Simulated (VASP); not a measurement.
# LiMg (Pm-3m) in VASP: equation of state

Aim: energy against volume of LiMg in PBE, for its equilibrium volume and stiffness.

Everything below comes from runs of VASP 6.6.1. Logs are shortened: lines on timing, memory, paths and dates and some standing lists are left out, and cuts for length are marked.

## (1) The structure

Symmetry: Pm-3m, No. 221, cubic system. Conventional cell: a = 3.415 Å, b = 3.415 Å, c = 3.415 Å, α = 90.00°, β = 90.00°, γ = 90.00°. Around Mg (site symmetry m-3m) lie 8 Li at 2.96 Å. Around Li (site symmetry m-3m) lie 8 Mg at 2.96 Å.

The cell comes from a database or a generator and needn't be the stable form of this composition.

## (2) Equation of state, PBE, 18.72 Å³/atom (volume scaled by 0.94)

INCAR

```
PREC     = Accurate       # precision mode
ENCUT    = 520            # plane-wave cutoff, eV
EDIFF    = 1E-7           # SCF threshold, eV
ISMEAR   = -1             # smearing method
SIGMA    = 0.05           # smearing width, eV
LREAL    = F              # projectors in reciprocal space
LASPH    = T              # aspherical terms in the spheres
NELM     = 100            # most SCF steps
ALGO     = Normal         # electronic algorithm
ISIF     = 2              # what is computed and relaxed
LWAVE    = F              # write WAVECAR
LCHARG   = F              # write CHGCAR
GGA      = PE             # functional
NBANDS   = 10             # bands
```

KPOINTS

```
regular mesh
0
Gamma
  8 8 8
```

POSCAR

```
LiMg
1.0
    3.3456059063      0.0000000000      0.0000000000
    0.0000000000      3.3456059063      0.0000000000
    0.0000000000      0.0000000000      3.3456059063
Mg Li
1 1
Direct
    0.5000000000      0.5000000000      0.5000000000
    0.0000000000      0.0000000000      0.0000000000
```

Potentials or basis: VASP PAW PBE potentials, release 64 (Mg, Li_sv).

Launch:

```sh
> cat potpaw_PBE.64/Mg/POTCAR potpaw_PBE.64/Li_sv/POTCAR > POTCAR
> mpirun -np 1 vasp_std > vasp.out
```

OUTCAR:

```text
PREC = Accurate
   ENCUT = 520
   EDIFF = 1E-7
   ISMEAR = -1
   LREAL = F
   LASPH = T
   NELM = 100
   ISIF = 2
   GGA = PE

 Found     35 irreducible k-points:

 Following reciprocal coordinates:
            Coordinates               Weight
  0.000000  0.000000  0.000000      1.000000
  0.125000  0.000000  0.000000      6.000000
  0.250000  0.000000  0.000000      6.000000
  0.375000  0.000000  0.000000      6.000000
  0.500000  0.000000  0.000000      3.000000
  0.125000  0.125000  0.000000     12.000000
   k-points           NKPTS =     35   k-points in BZ     NKDIM =     35   number of bands    NBANDS=     10
   number of dos      NEDOS =    301   number of ions     NIONS =      2
   total plane-waves  NPLWV =  21952
   dimension x,y,z NGX =    28 NGY =   28 NGZ =   28
   dimension x,y,z NGXF=    56 NGYF=   56 NGZF=   56
   ions per type =               1   1
   NGX,Y,Z   is equivalent  to a cutoff of  13.91, 13.91, 13.91 a.u.
   NGXF,Y,Z  is equivalent  to a cutoff of  27.83, 27.83, 27.83 a.u.
 SYSTEM =  unknown system
   PREC   = accura    normal or accurate (medium, high low for compatibility)
   ISTART =      0    job   : 0-new  1-cont  2-samecut
   ICHARG =      2    charge: 1-file 2-atom 10-const
   ISPIN  =      1    spin polarized calculation?
   LNONCOLLINEAR =      F non collinear calculations
   LSORBIT =      F    spin-orbit coupling
   LASPH  =      T    aspherical Exc in radial PAW
   ENCUT  =  520.0 eV  38.22 Ry    6.18 a.u.   6.22  6.22  6.22*2*pi/ulx,y,z
   NELM   =    100;   NELMIN=  2; NELMDL= -5     # of ELM steps
   EDIFF  = 0.1E-06   stopping-criterion for ELM
   LREAL  =      F    real-space projection
   EDIFFG = 0.1E-05   stopping-criterion for IOM
   NSW    =      0    number of steps for IOM
   IBRION =     -1    ionic relax: 0-MD 1-quasi-New 2-CG
   NFREE  =      0    steps in history (QN), initial steepest desc. (CG)
   ISIF   =      2    stress and relaxation
   ISYM   =      2    0-nonsym 1-usesym 2-fastsym
   POTIM  = 0.5000    time-step for ionic-motion
   TEBEG  =    0.0;   TEEND  =   0.0 temperature during run
   PSTRESS=    0.0 pullay stress
   NELECT =       5.0000    total number of electrons
   NUPDOWN=      -1.0000    fix difference up-down
   EMIN   =  10.00;   EMAX   =-10.00  energy-range for DOS
   EFERMI =   0.00;   METHOD = LEGACY
   ISMEAR =    -1;   SIGMA  =   0.05  broadening in eV -4-tet -1-fermi 0-gaus
   EFERMI_NEDOS =   21; number of points for ismear=-14 and -15
   IALGO  =     38    algorithm
   IMIX   =      4    mixing-type and parameters
     AMIX     =   0.40;   BMIX     =  1.00
     AMIX_MAG =   1.60;   BMIX_MAG =  1.00
  volume/ion in A,a.u.               =      18.72       126.35
  Fermi-wavevector in a.u.,A,eV,Ry     =   0.836739  1.581208  9.525878  0.700132
  Thomas-Fermi vector in A             =   1.950513
   LORBIT       =      0    0 simple, 1 ext, 2 COOP (PROOUT), +10 PAW based schemes
   GGA     = PE    functional components
   LHFCALC =     F    Hartree Fock is set to
   AEXX    =    0.0000 exact exchange contribution
   IVDW    =     0    specifies the selected vdW correction
   LEPSILON=     F    determine dielectric tensor
   LRPA    =     F    only Hartree local field effects (RPA)
 non-spin polarized calculation
  energy-cutoff  :      520.00
  volume of cell :       37.45
 maximum number of plane-waves:      1024
 NGX is ok and might be reduce to    28
   NGX = 13   NGY = 13   NGZ = 13

 number of electron       4.9999989 magnetization

 Free energy of the ion-electron system (eV)
  ---------------------------------------------------
  ext. energy  EPLUGINS =         0.00000000
  ---------------------------------------------------
  free energy    TOTEN  =        -3.52666094 eV

  energy without entropy =       -3.52065825  energy(sigma->0) =       -3.52365959

 E-fermi :   2.0079     XC(G=0):  -8.2705

 val. band max:        1.8922354986   @ k =   0.3750   0.3750   0.0000
 cond. band min:       2.0891920704   @ k =   0.3750   0.3750   0.1250
 fundamental gap:      0.1969565718
 Fermi energy:         2.0078677339

 k-point     1 :       0.0000    0.0000    0.0000
  band No.  band energies     occupation
      1     -43.8656      2.00000
      2      -3.6431      2.00000
      3       7.4665      0.00000
      4       7.4665      0.00000
      5       7.4665      0.00000
      6       8.1776      0.00000
      7       8.1776      0.00000
      8      14.6201      0.00000
      9      18.9719      0.00000
     10      18.9722      0.00000

 k-point     2 :       0.1250    0.0000    0.0000
  band No.  band energies     occupation
      1     -43.8652      2.00000
      2      -3.4610      2.00000
      3       5.2888      0.00000
      4       7.6519      0.00000
      5       7.6519      0.00000
      6       8.3781      0.00000
      7      10.4252      0.00000
      8      14.8228      0.00000
      9      16.7844      0.00000
     10      16.7844      0.00000

 k-point     3 :       0.2500    0.0000    0.0000
  band No.  band energies     occupation
      1     -43.8643      2.00000
      2      -2.9223      2.00000
      3       3.0533      0.00000
      4       8.2035      0.00000
      5       8.2035      0.00000
      6       8.9715      0.00000
      7      12.4714      0.00000
      8      14.4361      0.00000
      9      14.4361      0.00000
     10      15.4259      0.00000

 k-point     4 :       0.3750    0.0000    0.0000
  band No.  band energies     occupation
      1     -43.8634      2.00000
      2      -2.0670      2.00000
      3       1.1657      2.00000
      4       9.0885      0.00000
      5       9.0885      0.00000
      6       9.9045      0.00000
      7      12.4342      0.00000
      8      12.4342      0.00000
      9      13.3799      0.00000
     10      13.7672      0.00000

 k-point     5 :       0.5000    0.0000    0.0000
  band No.  band energies     occupation
      1     -43.8631      2.00000
      2      -1.3179      2.00000
      3       0.0708      2.00000
      4       9.8839      0.00000
      5       9.8839      0.00000
      6      10.6708      0.00000
      7      11.2628      0.00000
      8      11.2628      0.00000
      9      12.5847      0.00000
     10      13.5856      0.00000

 k-point     6 :       0.1250    0.1250    0.0000
  band No.  band energies     occupation
      1     -43.8648      2.00000
      2      -3.2783      2.00000
      3       5.0378      0.00000
      4       6.0559      0.00000
      5       7.8379      0.00000
      6       9.7731      0.00000
      7      11.3667      0.00000
      8      14.3307      0.00000
      9      15.7049      0.00000
     10      16.6555      0.00000

 [... further k-points ...]

------------------------ aborting loop because EDIFF is reached ----------------------------------------

  FORCE on cell =-STRESS in cart. coord.  units (eV):
  Direction    XX          YY          ZZ          XY          YZ          ZX
  --------------------------------------------------------------------------------------
  -------------------------------------------------------------------------------------
  Total        0.5034521      0.5034521      0.5034521      0.0000000     -0.0000000      0.0000000
  in kB       21.5399349     21.5399349     21.5399349      0.0000000     -0.0000000      0.0000000
  external PRESSURE =      21.5399349 kB  Pullay stress =       0.0000000 kB

 VOLUME and BASIS-vectors are now :
 -----------------------------------------------------------------------------
  energy-cutoff  :      520.00
  volume of cell :       37.45
      direct lattice vectors                 reciprocal lattice vectors
     3.345605906  0.000000000  0.000000000     0.298899520  0.000000000  0.000000000
     0.000000000  3.345605906  0.000000000     0.000000000  0.298899520  0.000000000
     0.000000000  0.000000000  3.345605906     0.000000000  0.000000000  0.298899520

 POSITION                                       TOTAL-FORCE (eV/Angst)
 -----------------------------------------------------------------------------------
      1.67280      1.67280      1.67280         0.000000      0.000000      0.000000
      0.00000      0.00000      0.00000         0.000000      0.000000      0.000000
 -----------------------------------------------------------------------------------
    total drift:                               -0.000000     -0.000000     -0.000000

  FREE ENERGIE OF THE ION-ELECTRON SYSTEM (eV)
  ---------------------------------------------------
  free  energy   TOTEN  =        -3.5266609363 eV

  energy  without entropy=       -3.5206582522  energy(sigma->0) =       -3.52365959
```

OSZICAR:

```text
N       E                     dE             d eps       ncg     rms          rms(c)
DAV:   1     0.250224817740E+01    0.25022E+01   -0.13886E+03   700   0.388E+02
DAV:   2    -0.334488008160E+01   -0.58471E+01   -0.56768E+01   890   0.610E+01
DAV:   3    -0.357444733220E+01   -0.22957E+00   -0.22732E+00   946   0.847E+00
DAV:   4    -0.358057632123E+01   -0.61290E-02   -0.61275E-02   906   0.131E+00
DAV:   5    -0.358068886440E+01   -0.11254E-03   -0.11254E-03   920   0.161E-01    0.891E-01
DAV:   6    -0.354907226131E+01    0.31617E-01   -0.84727E-03   830   0.304E-01    0.557E-01
DAV:   7    -0.352656916584E+01    0.22503E-01   -0.28045E-02   796   0.525E-01    0.493E-02
DAV:   8    -0.352666561050E+01   -0.96445E-04   -0.94969E-04   806   0.172E-01    0.138E-02
DAV:   9    -0.352666224726E+01    0.33632E-05   -0.14058E-05   964   0.214E-02    0.311E-03
DAV:  10    -0.352666103848E+01    0.12088E-05   -0.71237E-07   924   0.565E-03    0.103E-03
DAV:  11    -0.352666087007E+01    0.16842E-06   -0.13187E-07   874   0.190E-03    0.435E-04
DAV:  12    -0.352666093632E+01   -0.66254E-07   -0.17831E-08   460   0.904E-04
   1 F= -.35266609E+01 E0= -.35236596E+01  d E =-.600268E-02
```

Wall time 13 s (1 thread of Intel Xeon Platinum 8488C (Sapphire Rapids), shared host); peak memory 0.15 GiB.

Results:

```yaml
Free_energy: -3.5267 eV
Band_gap_on_the_k_mesh: none (metal or under the smearing width)
```

Caveat: the cutoff is under 1.25 times the usual one of these potentials, so pressure, stress and relaxed cells hold a basis-set (Pulay) error.

[end of part 1 of 2]
